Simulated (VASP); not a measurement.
# TiO₂, self-consistent run: which settings are enough?

TiO₂, P1 (no. 1), 24 atoms in the cell. PBE; PAW potentials Ti_sv, O (PBE set). VASP 6.6.1.

Wanted: energy within 2 meV/atom; forces within 0.01 eV/Å.

What the run is for: forces in a large cell; Accuracy asked: standard; Cell repeated: 2 × 2 × 1.

POSCAR:
```
TiO2
1.0
    5.4120680000     -5.4133100000      0.0000000000
    5.4120680000      5.4133100000      0.0000000000
   -2.6335310000      0.0000000000      4.7966370000
Ti O
8 16
Direct
    0.4267790000      0.0644540000      0.7424080000
    0.4340470000      0.5616270000      0.7511430000
    0.9321470000      0.0711960000      0.7552750000
    0.9388710000      0.5639590000      0.7499990000
    0.0613180000      0.4298550000      0.2514450000
    0.0708360000      0.9338110000      0.2510960000
    0.5701820000      0.4416340000      0.2650340000
    0.5601360000      0.9346940000      0.2447030000
    0.0514350000      0.1621760000      0.1627710000
    0.0396030000      0.6583010000      0.1568360000
    0.5424930000      0.1667550000      0.1633970000
    0.5471010000      0.6665110000      0.1682690000
    0.4598800000      0.3325350000      0.8457090000
    0.4550900000      0.8365650000      0.8287230000
    0.9581590000      0.3362750000      0.8336940000
    0.9530810000      0.8325490000      0.8305160000
    0.3320610000      0.4512470000      0.3253240000
    0.3349400000      0.9593770000      0.3382260000
    0.8330610000      0.4508940000      0.3314620000
    0.8317040000      0.9557030000      0.3366190000
    0.1616270000      0.0479240000      0.6744140000
    0.1610460000      0.5415500000      0.6808820000
    0.6658910000      0.0399820000      0.6583620000
    0.6609530000      0.5380600000      0.6631500000
```

The series start from Plane-wave cutoff (eV): 460; Projection operators (LREAL): False; Parallel layout: defaults; Program: vasp_std; Electronic algorithm: ALGO=Normal; Bands a block (NSIM): NSIM=4; Electronic threshold (eV): 1e-5. Each series keeps the choices made before it, and each single choice may use up half of a tolerance.

## Plane-wave cutoff (eV)

| Plane-wave cutoff (eV) | Energy less reference (meV/atom) | Forces, largest deviation (eV/Å) | SCF iterations | Time (s) |
|---|---|---|---|---|
| 360 | -17.7 | 0.047 | 16 | 32 |
| 400 | -5.7 | 0.007 | 16 | 36 |
| 460 | 2.9 | 0.007 | 16 | 45 |
| 520 | 4.4 | 0.007 | 16 | 54 |
| 640 | 2.3 | 0.003 | 16 | 63 |
| 800 (reference) | 0.0 | 0.000 | 16 | 85 |

Chosen: 800; the next looser run is off by more than half of the tolerance, so convergence isn't shown beyond this value.

## Projection operators (LREAL)

| Projection operators (LREAL) | Energy less reference (meV/atom) | Forces, largest deviation (eV/Å) | SCF iterations | Time (s) |
|---|---|---|---|---|
| False | 0.0 | 0.000 | 16 | 85 |
| Auto, ROPT -0.0001 | -0.2 | 0.001 | 16 | 100 |
| Auto, ROPT -0.00025 | -0.1 | 0.008 | 16 | 96 |
| Auto, ROPT -0.0005 | 0.0 | 0.044 | 16 | 93 |
| Auto, ROPT -0.001 | -0.2 | 0.043 | 16 | 95 |
| Auto, ROPT -0.002 | -0.7 | 0.092 | 16 | 100 |

Chosen: False; no other choice that stays within half of the tolerance saves 30 % of the time.

## Parallel layout

| Parallel layout | Energy less reference (meV/atom) | Forces, largest deviation (eV/Å) | SCF iterations |
|---|---|---|---|
| defaults | 0.0 | 0.000 | 16 |
| NCORE=2 | 0.0 | 0.002 | 16 |
| NCORE=4 | 0.0 | 0.002 | 16 |
| NCORE=8 | 0.0 | 0.001 | 16 |
| NPAR=2 | 0.0 | 0.002 | 16 |

Chosen: defaults.

## Program

| Program | Energy less reference (meV/atom) | Forces, largest deviation (eV/Å) | SCF iterations | Time (s) |
|---|---|---|---|---|
| vasp_std | 0.0 | 0.000 | 16 | 85 |
| vasp_gam | 0.0 | 0.001 | 16 | 56 |

Chosen: vasp_gam, the fastest of those that stay within half of the tolerance.

## Electronic algorithm

| Electronic algorithm | Energy less reference (meV/atom) | Forces, largest deviation (eV/Å) | SCF iterations |
|---|---|---|---|
| ALGO=Normal | 0.0 | 0.000 | 16 |
| ALGO=Fast | 0.0 | 0.007 | 21 |
| ALGO=VeryFast | 0.0 | 0.008 | 29 |
| ALGO=All ISEARCH=1 | 0.0 | 0.002 | 30 |

Chosen: ALGO=Normal.

## Bands a block (NSIM)

| Bands a block (NSIM) | Energy less reference (meV/atom) | Forces, largest deviation (eV/Å) | SCF iterations |
|---|---|---|---|
| NSIM=4 | 0.0 | 0.000 | 16 |
| NSIM=1 | 0.0 | 0.000 | 16 |
| NSIM=2 | 0.0 | 0.000 | 16 |
| NSIM=8 | 0.0 | 0.002 | 17 |
| NSIM=16 | 0.0 | 0.001 | 16 |

Chosen: NSIM=4.

## All choices together

| Input | Energy less reference (meV/atom) | Forces, largest deviation (eV/Å) | Time (s) |
|---|---|---|---|
| the program's defaults (naive) | -5.3 | 0.030 | 20 |
| chosen settings | 0.0 | 0.001 | 56 |
| reference settings throughout | 0.0 | 0.000 | 85 |

The chosen settings stay within the tolerance of the reference run, but the reference itself isn't shown to be converged in: Plane-wave cutoff (eV), Electronic threshold (eV).

## The input

INCAR:
```
GGA = PE
ISMEAR = 0
SIGMA = 0.03
LWAVE = F
LCHARG = F
ISIF = 2
ISYM = 0
PREC = Accurate
LASPH = T
LREAL = F
ALGO = Normal
EDIFF = 1E-5
NELM = 120
GGA_COMPAT = F
ENCUT = 800
EFERMI = MIDGAP
NSIM = 4
```

KPOINTS:
```
k-points
0
Gamma
  1 1 1
```

Commands:
```
cat potpaw_PBE.64/Ti_sv/POTCAR potpaw_PBE.64/O/POTCAR > POTCAR
mpirun -np 8 vasp_gam > vasp.out
```

Limits: Only the k mesh 1 × 1 × 1 was run, so its error is untested.

The chosen input took VASP 6.6.1 56 s on 8 cores (AMD EPYC 7571), a shared host.

## An input that fails: Gamma-only program on a mesh of k points

VASP's message: You are using the Gamma-point-only version with more than one k-point or some other non-Gamma k-point.

k mesh: 1 × 1 × 1 becomes 2 × 2 × 2.

Changes against the starting input:
```
- NELM = 120
+ NELM = 96
- vasp_std
+ vasp_gam
(KPOINTS)
-k-points
+Automatic mesh
-  1 1 1
+  2 2 2
+  0 0 0
```
